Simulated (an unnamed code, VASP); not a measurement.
# SrAl4 (Strontium Aluminide): VASP beside the unnamed code

Wanted: the spread between two codes on one cell, functional and k mesh. The cell is taken from a series of runs on this material, whose earlier steps may have relaxed, scaled, displaced or heated it; both programs get it as it stands.

Calculated with the unnamed code; plane waves, with VASP 6.6.1 beside it; PBEsol.

**1. The starting structure**

It takes space group I4/mmm (No. 139, tetragonal). The conventional cell has a = 4.442 Å, b = 4.442 Å, c = 11.084 Å, α = 90.00°, β = 90.00°, γ = 90.00°. Sr has 16 Al at 3.35 to 3.55 Å nearest. Nearest to Al lie 8 Al at 2.75 to 3.14 Å and 4 Sr at 3.55 Å. Al has 5 Al at 2.31 to 2.75 Å and 4 Sr at 3.35 Å nearest. Farther neighbours are not listed.

**2. The unnamed code: relaxation of cell and atoms, PBEsol**

The unnamed code runs on its default PAW (the set named soft_2) files.

The relaxed volume is the usual yardstick between codes: in a stiff, nearly cubic crystal its relative difference is about their pressure difference at one cell divided by the bulk modulus.

File input.yaml:

```yaml
crystal:
  lattice:
    - [-2.2212, 2.2212, 5.5418]
    - [2.2212, -2.2212, 5.5418]
    - [2.2212, 2.2212, -5.5418]
  atoms:
    - { symbol: Sr, position: [0.0, 0.0, 0.0] }
    - { symbol: Al, position: [0.75, 0.25, 0.5] }
    - { symbol: Al, position: [0.25, 0.75, 0.5] }
    - { symbol: Al, position: [0.395718, 0.395718, 0.0] }
    - { symbol: Al, position: [0.604282, 0.604282, 0.0] }
kpoints:
  mp_grid: { grid: [10, 10, 10] }
hamiltonian:
  xc: pbesol
scf:
  occupations: { method: gaussian, width: 0.1 }
output:
  forces: true
  stress: true
  eigenvalues: true
relax:
  adjacent_minimum: "off"
  f_tol: 0.005
  max_steps: 60
  cell: { stress_tol: 0.03 }
```

Run with:

```sh
> dft run input.yaml --threads 8 --pin off --max-ram 16384MiB --backend cpu --events-out ev --progress --plain --runs-dir out
```

Numbers of over 12 decimals in the logs are rounded to 6 here.

Output:

```text
basis.fft_grid_basis auto: the FFT boxes are laid along the combinations [[1, 0, 1], [0, 1, 1], [0, 0, 1]] of the cell's own vectors, 4.442, 4.442 and 6.370 Å long. The dense box has 30×30×45 points. Along the cell's own vectors, as sized, it would have 45×45×45, 2.25 times as many. Of the 16 symmetry operations that the crystal satisfies within crystal.symmetry.tolerance (time reversal apart; of a slab, those that k [...]
Engine: dft, aarch64-unknown-linux-gnu
Pseudopotentials: kind: paw
Pseudopotential: Sr, paw, valence charge 10, recommended cutoff 420 eV (normal), Sr.paw
Pseudopotential: Al, paw, valence charge 3, recommended cutoff 420 eV (normal), Al.paw
Functional definition: PBEsol
  exchange = pbesol_x
  correlation = pbesol_c
Crystal: 5 atoms, lattice volume = 109.367 Å³
Basis set: ecut = 420 eV, 2139 PW (Γ), FFT grids on a1+a3, a2+a3, a3, exchange–correlation on 60×60×90 points (8 copies of the dense FFT grid, shifted against one another)
Bands: 16, of which v1, the nominal top of the filled ones, is band 11 counted from 1 (10 counted from 0)
Symmetry: 16 space group operations
Space group: I4/mmm (ITA 139), of the structure as read, at distance tolerance 4.8e-5 Å
k-points: 102 of 1000
Non-local potential: Sr, projectors of the file, l = 0: 3, l = 1: 2, l = 2: 2
Non-local potential: Al, projectors of the file, l = 0: 2, l = 1: 2, l = 2: 1
PAW form: soft (Blöchl's): semilocal exchange-correlation on the pseudo side does not see the compensation charge
PAW frozen core: Sr, regenerated for the run's functional, and the local potential with it (the file was generated under x = pbe(κ = 0.804, μ = 0.219515), c = pbe(β = 0.066725))
PAW frozen core: Al, regenerated for the run's functional, and the local potential with it (the file was generated under x = pbe(κ = 0.804, μ = 0.219515), c = pbe(β = 0.066725))
PAW one-centre angular grid: Sr, 110 points (default); XC on 64 Gauss nodes
PAW one-centre angular grid: Al, 110 points (default); XC on 64 Gauss nodes
Initial density: superposition of atomic densities (neutral atoms: chi_scale 0, normalization atom), corrected by the library's trained network
Initial wavefunctions: pseudopotential atomic-orbital guess
Functional: x = pbesol(κ = 0.804, μ = 0.123457), c = pbesol(β = 0.046)
SCF iter   1: F=—  HF=-5591.178544 eV  |F-HF|=—  |Δ(HF+E_count)|=         —  Δρ=1.57e-3  dr2=5.42e-3  ethr=1.77e-3  ⟨swp⟩=8.4  Hψ=12491  notcnv=0
preconditioner: auto → Kerker (q_TF=auto, 2.088 Å⁻¹)  [metal: Δε(μ)=0.028 eV  Ē_g=5.714 eV  σ=0.100 eV  W_gap=0.15  n_scr=14 (ndim 8)  ℏωp=13.3 eV  f_vac=0.000  D(μ)=1.25/eV (n_scr^D=2)]
SCF iter   2: F=—  HF=-5591.178038 eV  |F-HF|=—  |Δ(HF+E_count)|=   5.06e-4  Δρ=1.02e-3  dr2=3.69e-3  ethr=2.46e-5  ⟨swp⟩=2.1  Hψ=3186  notcnv=0  defer=1
SCF iter   3: F=—  HF=-5591.177172 eV  |F-HF|=—  |Δ(HF+E_count)|=   8.66e-4  Δρ=3.16e-4  dr2=1.37e-4  ethr=1.68e-5  ⟨swp⟩=2.0  Hψ=2283  notcnv=0  defer=1
SCF iter   4: F=—  HF=-5591.177143 eV  |F-HF|=—  |Δ(HF+E_count)|=   2.86e-5  Δρ=1.43e-4  dr2=2.18e-5  ethr=6.23e-7  ⟨swp⟩=2.3  Hψ=2089  notcnv=0  defer=1
SCF iter   5: F=—  HF=-5591.177170 eV  |F-HF|=—  |Δ(HF+E_count)|=   2.75e-5  Δρ=1.70e-5  dr2=4.19e-7  ethr=9.89e-8  ⟨swp⟩=2.8  Hψ=2482  notcnv=0  defer=1
SCF iter   6: F=-5591.177170 eV  HF=-5591.177170 eV  |F-HF|=4.16e-8  |Δ(HF+E_count)|=   9.37e-9  Δρ=4.85e-6  dr2=5.61e-8  ethr=4.55e-10  ⟨swp⟩=8.3  Hψ=9158  notcnv=0
SCF 1 converged in 6 iterations: F = -5591.177170 eV  dr2 = 5.61e-8
  greatest PAW one-centre occupation: 0.986 electrons in one spin orbital (limit 2), on the Sr atom at site 0 (counted from 0), in its partial waves of l = 0
relax step   1: F+E_penalty+E_count = -5591.17717042 eV  Δ(F+E_penalty+E_count) = +0.000e0 eV  max|allowed force component| = 2.556e0 eV/Å  Δτ_max = 0.0000 Å  P = +0.137 GPa  Ω = 109.367 Å³  (6 SCF iters, dr2 threshold 1.00e-7 eV, accepted)
[...]
relax step   3: F+E_penalty+E_count = -5591.48048583 eV  Δ(F+E_penalty+E_count) = -4.490e-2 eV  max|allowed force component| = 1.964e-1 eV/Å  Δτ_max = 0.0077 Å  P = +0.511 GPa  Ω = 107.862 Å³  energy of the carried Pulay correction = +3.358e-4 eV  (5 SCF iters, dr2 threshold 5.00e-7 eV, accepted)
[...]
relax step   4: F+E_penalty+E_count = -5591.48510410 eV  Δ(F+E_penalty+E_count) = -4.618e-3 eV  max|allowed force component| = 6.282e-3 eV/Å  Δτ_max = 0.0116 Å  P = +0.098 GPa  Ω = 108.615 Å³  energy of the carried Pulay correction = +1.673e-4 eV  (5 SCF iters, dr2 threshold 5.00e-7 eV, accepted)
[...]
relax step   5: F+E_penalty+E_count = -5591.48515388 eV  Δ(F+E_penalty+E_count) = -4.978e-5 eV  max|allowed force component| = 1.080e-3 eV/Å  Δτ_max = 0.0006 Å  P = +0.071 GPa  Ω = 108.675 Å³  energy of the carried Pulay correction = +1.537e-4 eV  (3 SCF iters, dr2 threshold 4.76e-8 eV, accepted)
[...]
relax step   6: F+E_penalty+E_count = -5591.48517666 eV  Δ(F+E_penalty+E_count) = -2.278e-5 eV  max|allowed force component| = 5.802e-4 eV/Å  Δτ_max = 0.0006 Å  P = +0.002 GPa  Ω = 108.822 Å³  energy of the carried Pulay correction = +1.211e-4 eV  (4 SCF iters, dr2 threshold 2.45e-8 eV, accepted)
[...]
relax step   7: F+E_penalty+E_count = -5591.48509328 eV  Δ(F+E_penalty+E_count) = +8.339e-5 eV  max|allowed force component| = 4.663e-4 eV/Å  Δτ_max = 0.0000 Å  P = -0.002 GPa  Ω = 108.822 Å³  stress off target by 5.04e-3 GPa  SCF on the basis re-selected at this cell (its energy is not comparable with the rows above)  (4 SCF iters)
basis re-selected at this cell: Δ(F+E_penalty+E_count) = +8.339e-5 eV, ΔP = -0.004 GPa vs the last step (what re-selecting the basis moved, of the pressure what is left beyond the Pulay correction that the steps carried, after the strain that the cell walked since its last selection, with what the two solves' SCF thresholds leave and, on support functions, any second-order correction that the steps lacked; it is no m [...]
SCF converged after 4 iterations
Free energy (F): -5591.485093 eV
Harris-Foulkes:  -5591.485093 eV  (|F-HF|=4.55e-12)
Internal energy: -5591.478181 eV  (E = F + TS)
E sigma→0 (E₀):  -5591.481637 eV
Entropy (-TS):   -0.006912 eV (-1.382 meV/atom)
Fermi energy:    7.229087 eV
--- Per-component energies (eV) ---
  E_band       = -70.203222
  E_kinetic    = 334.016818
  E_local      = -701.503507  (includes V_loc(G=0)·N_el)
  E_nonlocal   = 245.709947
  E_hartree    = 191.944417
  E_xc         = -327.403381
  E_vxc        = -275.758321  (∫ρ·V_xc dr)
  E_paw        = -4463.958320  (= ΣΔE_a)
  E_vpaw       = -56.556999  (= ΣTr[D̂ρ^β])
  E_aug_tail   = -0.000012  (compensation charges beyond the density's cutoff)
  E_ewald      = -870.495048
  E_core_change = 0.210904  (= ΣΔE_core)
  E_smearing   = -0.006912  (= −TS)
  E_closure    = 0.000000  (closes the sum)
  Σ components = -5591.485093   (vs F -5591.485093, Δ=0.00e0)
--- Forces (eV/Å), atoms counted from 1 ---
  atom   1  Sr     0.00000000     0.00000000    -0.00000000
  atom   2  Al     0.00000000     0.00000000     0.00000000
  atom   3  Al    -0.00000000     0.00000000     0.00000000
  atom   4  Al     0.00000000     0.00000000     0.00046627
  atom   5  Al    -0.00000000    -0.00000000    -0.00046627
  max |Σ_I F_I| component: 1.56e-17 eV/Å
--- Stress (GPa, compression-positive) ---
       -0.005039       0.000000       0.000000
        0.000000      -0.005039       0.000000
        0.000000       0.000000       0.003532
  P = ⅓ Tr σ = -0.0022 GPa (-0.022 kbar)
--- Band table (eV; the first three rows and the last of 102) ---
  k-point 0: bands = [... 7 lower, 4.9549, 4.9549, 5.8998, 6.8717, 7.6564, 7.6564, 7.6969, 10.3873, ... 1 higher]
  k-point 1: bands = [... 7 lower, 4.0430, 4.8222, 6.2851, 6.8695, 7.0806, 8.1799, 8.4948, 10.2087, ... 1 higher]
  k-point 2: bands = [... 7 lower, 3.1582, 4.6958, 5.6566, 5.7486, 8.7944, 8.8747, 9.3011, 9.8448, ... 1 higher]
  k-point 101: bands = [... 7 lower, 4.9877, 5.1832, 6.6164, 6.8179, 8.2593, 8.2593, 8.9942, 9.3518, ... 1 higher]
--- Relaxed structure (6 steps of the walk, 6 accepted, 1 SCFs on fresh bases) ---
  F+E_penalty+E_count = -5591.48509328 eV   max|allowed force component| = 4.663e-4 eV/Å   (the final SCF, on the basis selected at the relaxed cell)
  cell:  # Å, volume = 108.8219 Å³
    - [-2.205259, 2.205259, 5.594188]
    - [2.205259, -2.205259, 5.594188]
    - [2.205259, 2.205259, -5.594188]
  atoms:
    - { symbol: Sr, position: [5.321429696417359e-19, 5.321429696417357e-19, 0] }
    - { symbol: Al, position: [0.750000, 0.250000, 0.500000] }
    - { symbol: Al, position: [0.250000, 0.750000, 0.500000] }
    - { symbol: Al, position: [0.384347, 0.384347, 0] }
    - { symbol: Al, position: [0.615653, 0.615653, 0] }
```

Elapsed: 9.9 s, on 8 threads of Arm Neoverse V2, shared host; peak memory 0.55 GiB.

**3. VASP: relaxation of cell and atoms, PBEsol**

The same cell, functional, mesh and smearing now go to VASP, with its own data sets.

Lines of VASP's logs that name or quote its potential files are left out.

File INCAR:

```
SYSTEM = SrAl4
PREC = Accurate
ENCUT = 500
EDIFF = 1E-07
NELM = 120
ISMEAR = 0
SIGMA = 0.1
LREAL = .FALSE.
ALGO = Normal
GGA = PS
NBANDS = 17
LORBIT = 11
LWAVE = .FALSE.
LCHARG = .FALSE.
ISIF = 3
IBRION = 2
NSW = 80
EDIFFG = -0.005
LASPH = .TRUE.
GGA_COMPAT = .FALSE.
NELMIN = 4
KPAR = 2
```

File POSCAR:

```
SrAl4
1.0
   -2.2212000000      2.2212000000      5.5418000000
    2.2212000000     -2.2212000000      5.5418000000
    2.2212000000      2.2212000000     -5.5418000000
Sr Al
1 4
Direct
    0.0000000000      0.0000000000      0.0000000000
    0.7500000000      0.2500000000      0.5000000000
    0.2500000000      0.7500000000      0.5000000000
    0.3957179978      0.3957179978      0.0000000000
    0.6042820022      0.6042820022      0.0000000000
```

File KPOINTS:

```
Automatic mesh
0
Gamma
10 10 10
0 0 0
```

Potentials, in the order of the species: Sr_sv and Al (PBE family, release 64).

Run with:

```sh
> mpirun -np 2 vasp_std
```

Output:

```text
[banner, memory and clock lines left out]
running    2 mpi-ranks, on    1 nodes
 distrk:  each k-point on    1 cores,    2 groups
 distr:  one band on    1 cores,    1 groups

 POSCAR found type information on POSCAR SrAl
 POSCAR found :  2 types and       5 ions
|                                                                             |
|               ----> ADVICE to this user running VASP <----                  |
|                                                                             |
|     You enforced a specific xc type in the INCAR file but a different       |
|     [... a line on the potential file left out ...]
|     I HOPE YOU KNOW WHAT YOU ARE DOING!                                     |
|                                                                             |

 LDA part: xc-table for (Slater+PW92), standard interpolation
 POSCAR, INCAR and KPOINTS ok, starting setup
 FFT: planning ... GRIDC
 FFT: planning ... GRID_SOFT
 FFT: planning ... GRID
 WAVECAR not read
 entering main loop
       N       E                     dE             d eps       ncg     rms          rms(c)
DAV:   1     0.595798293750E+02    0.59580E+02   -0.89742E+03  3468   0.107E+03
DAV:   2    -0.154169853712E+02   -0.74997E+02   -0.73617E+02  4384   0.174E+02
DAV:   3    -0.190659789909E+02   -0.36490E+01   -0.36273E+01  5572   0.328E+01
DAV:   4    -0.191698060124E+02   -0.10383E+00   -0.10377E+00  4972   0.476E+00
DAV:   5    -0.191714470673E+02   -0.16411E-02   -0.16409E-02  5371   0.606E-01    0.178E+01
DAV:   6    -0.190143293139E+02    0.15712E+00   -0.24638E-01  4344   0.236E+00    0.101E+01
DAV:   7    -0.189669981443E+02    0.47331E-01   -0.19639E-01  4726   0.237E+00    0.105E+00
DAV:   8    -0.189647871111E+02    0.22110E-02   -0.27114E-02  4543   0.808E-01    0.448E-01
DAV:   9    -0.189647277911E+02    0.59320E-04   -0.21910E-03  4885   0.242E-01    0.286E-01
DAV:  10    -0.189647017294E+02    0.26062E-04   -0.65297E-04  4628   0.126E-01    0.613E-02
DAV:  11    -0.189646971380E+02    0.45914E-05   -0.50494E-05  4521   0.344E-02    0.258E-02
DAV:  12    -0.189646965197E+02    0.61834E-06   -0.11866E-05  4676   0.149E-02    0.188E-02
DAV:  13    -0.189646962125E+02    0.30716E-06   -0.16907E-06  4508   0.587E-03    0.319E-03
DAV:  14    -0.189646961551E+02    0.57406E-07   -0.51860E-08  2601   0.140E-03
   1 F= -.18964696E+02 E0= -.18961613E+02  d E =-.189647E+02
[... from here on, the cycles between the ionic steps are left out ...]
   2 F= -.19263378E+02 E0= -.19259534E+02  d E =-.298682E+00
   3 F= -.19265060E+02 E0= -.19261341E+02  d E =-.300363E+00
   4 F= -.19272330E+02 E0= -.19268835E+02  d E =-.727023E-02
   5 F= -.19272536E+02 E0= -.19269051E+02  d E =-.747618E-02
   6 F= -.19274029E+02 E0= -.19270583E+02  d E =-.149315E-02
   7 F= -.19274181E+02 E0= -.19270734E+02  d E =-.164521E-02
   8 F= -.19274181E+02 E0= -.19270734E+02  d E =-.164478E-02
 curvature:  -0.86 expect dE=-0.240E-04 dE for cont linesearch -0.176E-06
 ZBRENT: accuracy reached
 trial: gam= 0.00473 g(F)=  0.239E-04 g(S)=  0.395E-05 ort = 0.231E-04 (trialstep = 0.111E+01)
 search vector abs. value=  0.281E-04
 bond charge predicted
       N       E                     dE             d eps       ncg     rms          rms(c)
DAV:   1    -0.192742046768E+02   -0.24175E-04   -0.43345E-04  3617   0.125E-01    0.204E-02
DAV:   2    -0.192742007650E+02    0.39118E-05   -0.24795E-05  4562   0.308E-02    0.887E-03
DAV:   3    -0.192741991256E+02    0.16394E-05   -0.40697E-06  5652   0.115E-02    0.691E-03
DAV:   4    -0.192741990099E+02    0.11573E-06   -0.56465E-07  5371   0.378E-03    0.481E-03
DAV:   5    -0.192741988064E+02    0.20348E-06   -0.24709E-07  4774   0.213E-03    0.109E-03
DAV:   6    -0.192741987360E+02    0.70456E-07   -0.14851E-08  1897   0.712E-04
   9 F= -.19274199E+02 E0= -.19270747E+02  d E =-.181668E-04
 trial-energy change:   -0.000018  1 .order   -0.000018   -0.000031   -0.000006
 step:   1.3578(harm=  1.3578)  dis= 0.00104  next Energy=   -19.274200 (dE=-0.190E-04)
 reached required accuracy - stopping structural energy minimisation
```

(Continued in part 2 of 2.)

[Lines on the potential files, build, host, timing and source positions are cut from VASP's logs without a mark.]

[Logs are printed without paths, hosts, clocks, repeated set-up lines and the standing remarks that a program may print on its own settings, such as how far it seeks lower states.]

[Hosts, paths, dates, database ids (printed as entryN), source tags and the programs' standing remarks are cut or masked in the printed files.]

[VASP runs that did not converge can be left out without a line of their own.]
